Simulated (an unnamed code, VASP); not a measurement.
# Cross-check of LaAg (P4/mmm) between VASP and the unnamed code

Wanted: the spread between two codes on one cell, functional and k mesh. The cell is taken from a series of runs on this material, whose earlier steps may have relaxed, scaled, displaced or heated it; both programs get it as it stands.

Main program and level: unnamed code; plane waves, with VASP 6.6.1 beside it; HSE06.

## (1) The starting structure

Symmetry: Pm-3m, No. 221, cubic system. The conventional cell has a = 3.754 Å, b = 3.754 Å, c = 3.754 Å, α = 90.00°, β = 90.00°, γ = 90.00°. Nearest to La lie 8 Ag at 3.25 Å. Nearest to Ag lie 8 La at 3.25 Å. Farther neighbours are not listed. That group holds within 0.01 Å; judged at 0.001 Å it is P4/mmm (No. 123).

## (2) the unnamed code: single point, HSE06

The unnamed code runs on its PAW soft_1 files.

A single point takes one fixed geometry, so differences don't come from the geometry; what else differs is listed under the comparison.

The input, input.yaml:

```yaml
crystal:
  lattice:
    - [3.7509381902, 0.0, 0.0]
    - [0.0, 3.7509381902, 0.0]
    - [0.0, 0.0, 3.76007889]
  atoms:
    - { symbol: La, position: [0.5, 0.5, 0.5] }
    - { symbol: Ag, position: [0.0, 0.0, 0.0] }
basis:
  ecutwfc: 420
  xc_grid: 2
hamiltonian:
  xc: hse06
  pseudopotentials: { kind: paw, paw: { folder: soft_1 } }
kpoints:
  mp_grid: { grid: [6, 6, 6] }
scf:
  occupations: { method: fermi_dirac, width: 0.05 }
  max_iter: 150
output:
  forces: true
  stress: true
checkpoint:
  write: "../hse06.run"
  compress: false
  write_wavefunctions: false
  write_every: 100000
```

On the command line:

```
dft run input.yaml --threads 4 --pin off --max-ram 15073MiB --backend cpu --events-out ev --progress --plain --runs-dir out
```

Numbers of over 12 decimals in the logs are rounded to 6 here.

Output:

```text
Warning: output.stress: scf.convergence.dr2_threshold = 1e-7 eV (the SCF's general default) is looser than the 2e-10 eV advised for a printed stress (1e-10 eV for each atom of the cell: 2). What an SCF threshold leaves in a stress goes as its square root, and in the free energy as the threshold itself, and one threshold admits the most on a small cell: [figures from the program's tests cut] Set scf.convergence.dr2_threshold to 2e-10 eV or tighter. The threshold is an SCF's pass mark: one that does not reach it within its budget of iterations ends unconverged, or closes short of it on a stop that the run arms, and scf.convergence.dr2_threshold's page says what that costs each kind of run
Warning: output.stress: scf.exx.energy_threshold = 1e-6 eV is looser than the 2e-8 eV advised for a stress under a hybrid functional (1e-8 eV for each atom of the cell: 2). Every SCF of the exchange loop can meet its threshold on dr2 while the loop round them stops early: no threshold on dr2 bounds what that leaves in the stress. Set scf.exx.energy_threshold to 2e-8 eV or tighter. The threshold is the loop's pass mark: a loop that does not reach it within its budget of cycles ends unconverged, and scf.exx.energy_threshold's page has the law
Engine: dft, aarch64-unknown-linux-gnu
Pseudopotentials: kind: paw
Pseudopotential: La, paw, valence charge 11, recommended cutoff 420 eV (normal), soft_1/La.paw
Pseudopotential: Ag, paw, valence charge 19, recommended cutoff 420 eV (normal), soft_1/Ag.paw
Functional definition: HSE06
  parameter a = 0.25
  parameter omega = 0.11/bohr
  exchange = pbe_x - a*pbe_x_sr(omega) + a*exact_x_sr(omega)
  correlation = pbe_c
Crystal: 2 atoms, lattice volume = 52.903 Å³
Basis set: ecut = 420 eV, 1021 PW (Γ), exchange–correlation on 54×54×54 points (8 copies of the dense FFT grid, shifted against one another)
Bands: 19, of which v1, the nominal top of the filled ones, is band 15 counted from 1 (14 counted from 0)
Symmetry: 16 space group operations
Space group: P4/mmm (ITA 123), of the structure as read, at distance tolerance 3.8e-5 Å
k-points: 40 of 216
Non-local potential: La, projectors of the file, l = 0: 3, l = 1: 2, l = 2: 2, l = 3: 3
Non-local potential: Ag, projectors of the file, l = 0: 3, l = 1: 2, l = 2: 2, l = 3: 1
PAW form: soft (Blöchl's): semilocal exchange-correlation on the pseudo side does not see the compensation charge
PAW frozen core: La, regenerated for the run's functional, and the local potential with it (the file was generated under x = pbe(κ = 0.804, μ = 0.219515), c = pbe(β = 0.066725))
PAW frozen core: Ag, regenerated for the run's functional, and the local potential with it (the file was generated under x = pbe(κ = 0.804, μ = 0.219515), c = pbe(β = 0.066725))
PAW one-centre angular grid: La, 590 points (default); XC on 64 Gauss nodes
PAW one-centre angular grid: Ag, 590 points (default); XC on 96 Gauss nodes
Initial density: superposition of atomic densities (chi_scale 0.1, normalization cell, long waves kept (reshape's long-wave potential 0.00 eV rms))
Initial wavefunctions: pseudopotential atomic-orbital guess
Functional: x = pbe(κ = 0.804, μ = 0.219515), c = pbe(β = 0.066725), warm-up for x = pbe(κ = 0.804, μ = 0.219515) + 0.25 (exact − pbe) at short range (hse, ω = 0.207870 Å⁻¹), c = pbe(β = 0.066725); HSE06 as pw.x's `hse` composes it (authors' and Libxc's form: `xc: wpbeh`)
SCF iter   1: F=—  HF=-13845.874265 eV  |F-HF|=—  |Δ(HF+E_count)|=         —  Δρ=2.29e-1  dr2=4.61e1  ethr=1.00e-1  ⟨swp⟩=3.1  Hψ=2038  notcnv=0
preconditioner: auto → Kerker (q_TF=auto, 2.482 Å⁻¹)  [metal: Δε(μ)=0.048 eV  Ē_g=7.146 eV  σ=0.050 eV  W_gap=0.24  n_scr=18 (ndim 8)  ℏωp=22.8 eV  f_vac=0.000  D(μ)=4.86/eV (n_scr^D=56)]
SCF iter   2: F=—  HF=-13841.797708 eV  |F-HF|=—  |Δ(HF+E_count)|=    4.08e0  Δρ=1.08e-1  dr2=1.24e1  ethr=1.00e-1  ⟨swp⟩=2.5  Hψ=1543  notcnv=0
iter 3 solved again at ethr=1.74e-3 eV; its pass at ethr=4.12e-2 eV (dr2=5.22e-1 eV) is discarded
SCF iter   3: F=—  HF=-13841.486282 eV  |F-HF|=—  |Δ(HF+E_count)|=   3.11e-1  Δρ=2.73e-2  dr2=3.81e-1  ethr=1.74e-3  ⟨swp⟩=5.8  Hψ=3859  notcnv=0  defer=4
eigensolver tolerance schedule: the retry pair's looser diagonalisation over-reported the residual by 0.37 of it (diagonalisation noise at 0.39 of the residual, at the tolerance the schedule requests for it); recorded, not acted on — ethr = c·dr2/N_el stays at c = 1.0e-1
SCF iter   4: F=—  HF=-13841.408245 eV  |F-HF|=—  |Δ(HF+E_count)|=   7.80e-2  Δρ=5.08e-3  dr2=1.33e-2  ethr=1.27e-3  ⟨swp⟩=7.4  Hψ=2315  notcnv=0  defer=33
SCF iter   5: F=—  HF=-13841.407161 eV  |F-HF|=—  |Δ(HF+E_count)|=   1.08e-3  Δρ=1.23e-3  dr2=1.37e-3  ethr=4.44e-5  ⟨swp⟩=7.2  Hψ=2670  notcnv=0  defer=17
SCF iter   6: F=—  HF=-13841.407038 eV  |F-HF|=—  |Δ(HF+E_count)|=   1.23e-4  Δρ=5.19e-4  dr2=2.84e-4  ethr=4.57e-6  ⟨swp⟩=6.2  Hψ=1873  notcnv=1  defer=13
SCF iter   7: F=—  HF=-13841.407013 eV  |F-HF|=—  |Δ(HF+E_count)|=   2.49e-5  Δρ=1.65e-4  dr2=2.91e-5  ethr=9.47e-7  ⟨swp⟩=4.9  Hψ=1768  notcnv=0  defer=6
SCF iter   8: F=—  HF=-13841.407013 eV  |F-HF|=—  |Δ(HF+E_count)|=   6.60e-7  Δρ=3.73e-5  dr2=8.26e-7  ethr=9.69e-8  ⟨swp⟩=5.5  Hψ=2041  notcnv=0  defer=3
[...]
Initial wavefunctions: those handed on with the density
Functional: x = pbe(κ = 0.804, μ = 0.219515) + 0.25 (exact − pbe) at short range (hse, ω = 0.207870 Å⁻¹), c = pbe(β = 0.066725); HSE06 as pw.x's `hse` composes it (authors' and Libxc's form: `xc: wpbeh`)
Exchange kernel: α = 0.2500, screened, ω = 0.2079 Å⁻¹, Wigner–Seitz truncation, v(0) = 1046.5507 eV·Å³, q-mesh 6×6×6, nearest image of the exchange supercell L = 22.51 Å, pair-density grid 18×18×18, without the augmentation charges, whose exchange is taken in its separable form by FFT convolution over the k-point mesh (sized by the pseudopotential files, 25×25×25 at the most), smooth part of the exact exchange by density-matrix convolution
Frozen-core exchange: fock
[...]
eigensolver tolerance schedule calibrated: the retry pair's looser diagonalisation under-reported the residual by θ = 0.47 (0.19/decade); ethr = c·dr2/N_el runs at the constant in force after the calibration composes with the one it found (an armed cap, an earlier calibration), c = 2.9e-2
preconditioner: auto → none  [insulator: Δε(μ)=0.205 eV  Ē_g=11.509 eV  σ=0.050 eV  W_gap=0.54  n_scr=18 (ndim 8)  ℏωp=22.8 eV  f_vac=0.000  D(μ)=1.32/eV (n_scr^D=6)]
SCF iter   2: F=—  HF=-13849.062845 eV  |F-HF|=—  |Δ(HF+E_count)|=   4.34e-2  Δρ=1.06e-2  dr2=7.59e-2  ethr=1.66e-4  ⟨swp⟩=5.8  Hψ=2930  notcnv=0  defer=1
SCF iter   3: F=—  HF=-13849.046338 eV  |F-HF|=—  |Δ(HF+E_count)|=   1.65e-2  Δρ=1.54e-3  dr2=2.51e-3  ethr=5.62e-5  ⟨swp⟩=5.0  Hψ=2435  notcnv=0
SCF iter   4: F=—  HF=-13849.063641 eV  |F-HF|=—  |Δ(HF+E_count)|=   1.73e-2  Δρ=1.29e-3  dr2=1.18e-3  ethr=8.93e-7  ⟨swp⟩=7.2  Hψ=3215  notcnv=0  defer=5
SCF iter   5: F=—  HF=-13849.063311 eV  |F-HF|=—  |Δ(HF+E_count)|=   3.30e-4  Δρ=4.46e-4  dr2=9.68e-5  ethr=8.93e-7  ⟨swp⟩=4.5  Hψ=2288  notcnv=0
SCF iter   6: F=-13849.063803 eV  HF=-13849.063804 eV  |F-HF|=2.85e-7  |Δ(HF+E_count)|=   4.93e-4  Δρ=1.37e-4  dr2=6.98e-6  ethr=4.23e-8  ⟨swp⟩=6.1  Hψ=2869  notcnv=0  defer=5
SCF 2 stopped early in 6 iterations: F = -13849.063803 eV  dr2 = 6.98e-6
  greatest PAW one-centre occupation: 1.004 electrons in one spin orbital (limit 2), on the Ag atom at site 1 (counted from 0), in its partial waves of l = 0
hybrid outer 1: dexx = +1.975e-2 eV, tail = 1.48e-4 eV
Exchange kernel: α = 0.2500, screened, ω = 0.2079 Å⁻¹, Wigner–Seitz truncation, v(0) = 1046.5507 eV·Å³, q-mesh 6×6×6, nearest image of the exchange supercell L = 22.51 Å, pair-density grid 18×18×18, without the augmentation charges, whose exchange is taken in its separable form by FFT convolution over the k-point mesh (sized by the pseudopotential files, 25×25×25 at the most), smooth part of the exact exchange by density-matrix convolution
Frozen-core exchange: fock
SCF iter   1: F=—  HF=-13849.062582 eV  |F-HF|=—  |Δ(HF+E_count)|=         —  Δρ=8.37e-5  dr2=2.56e-6  ethr=2.46e-6  ⟨swp⟩=7.7  Hψ=2154  notcnv=0
preconditioner: auto → none  [insulator: Δε(μ)=0.176 eV  Ē_g=11.077 eV  σ=0.050 eV  W_gap=0.51  n_scr=18 (ndim 8)  ℏωp=22.8 eV  f_vac=0.000  D(μ)=1.39/eV (n_scr^D=6)]
SCF iter   2: F=—  HF=-13849.062586 eV  |F-HF|=—  |Δ(HF+E_count)|=   4.07e-6  Δρ=4.24e-5  dr2=4.58e-7  ethr=7.51e-9  ⟨swp⟩=5.9  Hψ=2632  notcnv=0  defer=8
SCF iter   3: F=—  HF=-13849.062586 eV  |F-HF|=—  |Δ(HF+E_count)|=   1.20e-7  Δρ=2.16e-5  dr2=9.46e-8  ethr=1.38e-9  ⟨swp⟩=4.0  Hψ=1771  notcnv=0  defer=7
SCF iter   4: F=—  HF=-13849.062586 eV  |F-HF|=—  |Δ(HF+E_count)|=   3.02e-7  Δρ=4.87e-6  dr2=1.57e-8  ethr=2.16e-10  ⟨swp⟩=6.0  Hψ=2631  notcnv=0  defer=18
SCF iter   5: F=-13849.062586 eV  HF=-13849.062586 eV  |F-HF|=3.40e-10  |Δ(HF+E_count)|=   4.22e-9  Δρ=7.09e-7  dr2=9.98e-10  ethr=4.77e-11  ⟨swp⟩=3.8  Hψ=1788  notcnv=0  defer=20
SCF 3 converged in 5 iterations: F = -13849.062586 eV  dr2 = 9.98e-10
  Residual-converged pass: ⟨swp⟩=3.2  Hψ=1935  notcnv=0  max |occ|·‖R‖ = 2.4e-6 eV (tolerance 2.4e-6 eV)  dr2=9.74e-10  dr2_onsite=1.93e-11  max |Δocc| = 1.6e-10
hybrid outer 2: dexx = +3.592e-6 eV, tail = 5.19e-8 eV, Δε = 4.82e-3 eV (about 1.34e-4 eV left of the loop's levels)
hybrid SCF converged: 2 outer / 11 inner (+12 warm-up), last move |dexx| = 3.59e-6 eV, tail = 5.19e-8 eV
Stability not checked: this state was not tested for a lower state beside it, because the functional holds exact exchange (a hybrid, or Hartree-Fock), whose exchange loop this test does not read (fock_operator; see scf.lower_state_search)
Free energy (F): -13849.062586 eV
Frozen-core exchange: fock
Harris-Foulkes:  -13849.062586 eV  (|F-HF|=3.40e-10)
Internal energy: -13849.051183 eV  (E = F + TS)
E sigma→0 (E₀):  -13849.056885 eV
Entropy (-TS):   -0.011403 eV (-5.701 meV/atom)
Fermi energy:    13.530427 eV
--- Per-component energies (eV) ---
  E_band       = -397.320381
  E_kinetic    = 655.398127
  E_local      = -3164.735915  (includes V_loc(G=0)·N_el)
  E_nonlocal   = 116.597011
  E_hartree    = 1492.168806
  E_xc         = -243.737600
  E_vxc        = -277.305066  (∫ρ·V_xc dr)
  E_exx        = -101.012737  (= α·E_x^exact, valence–valence)
  E_paw        = -9337.180977  (= ΣΔE_a)
  E_vpaw       = -509.588296  (= ΣTr[D̂ρ^β])
  E_aug_tail   = 0.000373  (compensation charges beyond the density's cutoff)
  E_ewald      = -3265.800428
  E_core_change = -0.747849  (= ΣΔE_core)
  E_smearing   = -0.011403  (= −TS)
  E_closure    = 0.000005  (closes the sum)
  Σ components = -13849.062586   (vs F -13849.062586, Δ=0.00e0)
--- Forces (eV/Å), atoms counted from 1 ---
  atom   1  La     0.00000000     0.00000000     0.00000000
  atom   2  Ag    -0.00000000     0.00000000     0.00000000
  max |Σ_I F_I| component: 1.38e-30 eV/Å
--- Stress (GPa, compression-positive) ---
        4.736264       0.000000       0.000000
        0.000000       4.736264       0.000000
        0.000000       0.000000       4.630414
  P = ⅓ Tr σ = 4.7010 GPa (47.010 kbar)
--- Band table (eV; the first three rows and the last of 40) ---
  k-point 0: bands = [... 11 lower, 7.6625, 7.6625, 7.6667, 13.9111, 13.9195, 16.8946]
  k-point 1: bands = [... 11 lower, 7.6565, 7.6820, 7.9437, 13.8522, 14.0377, 16.5383]
  k-point 2: bands = [... 11 lower, 7.6499, 7.7129, 9.2867, 13.1822, 13.7262, 15.6037]
  k-point 39: bands = [... 11 lower, 8.0535, 8.0575, 11.4337, 11.4467, 11.4467, 14.3641]
  guard bands above this table: 2 of the run's 19 bands. The solve was not asked for them (output.publish_guard_bands: true or output.eigenvalues: true publishes all)
```

Elapsed: 21 s, on 4 threads of Arm Neoverse V2, shared host; peak memory 2.2 GiB.

The run ends at a pressure of 4.70 GPa.

[end of part 1 of 2]

[Lines on the potential files, build, host, timing and source positions are cut from VASP's logs without a mark.]

[Logs are printed without paths, hosts, clocks, repeated set-up lines and the standing remarks that a program may print on its own settings, such as how far it seeks lower states.]

[Hosts, paths, dates, database ids (printed as entryN), source tags and the programs' standing remarks are cut or masked in the printed files.]

[VASP runs that did not converge can be left out without a line of their own.]
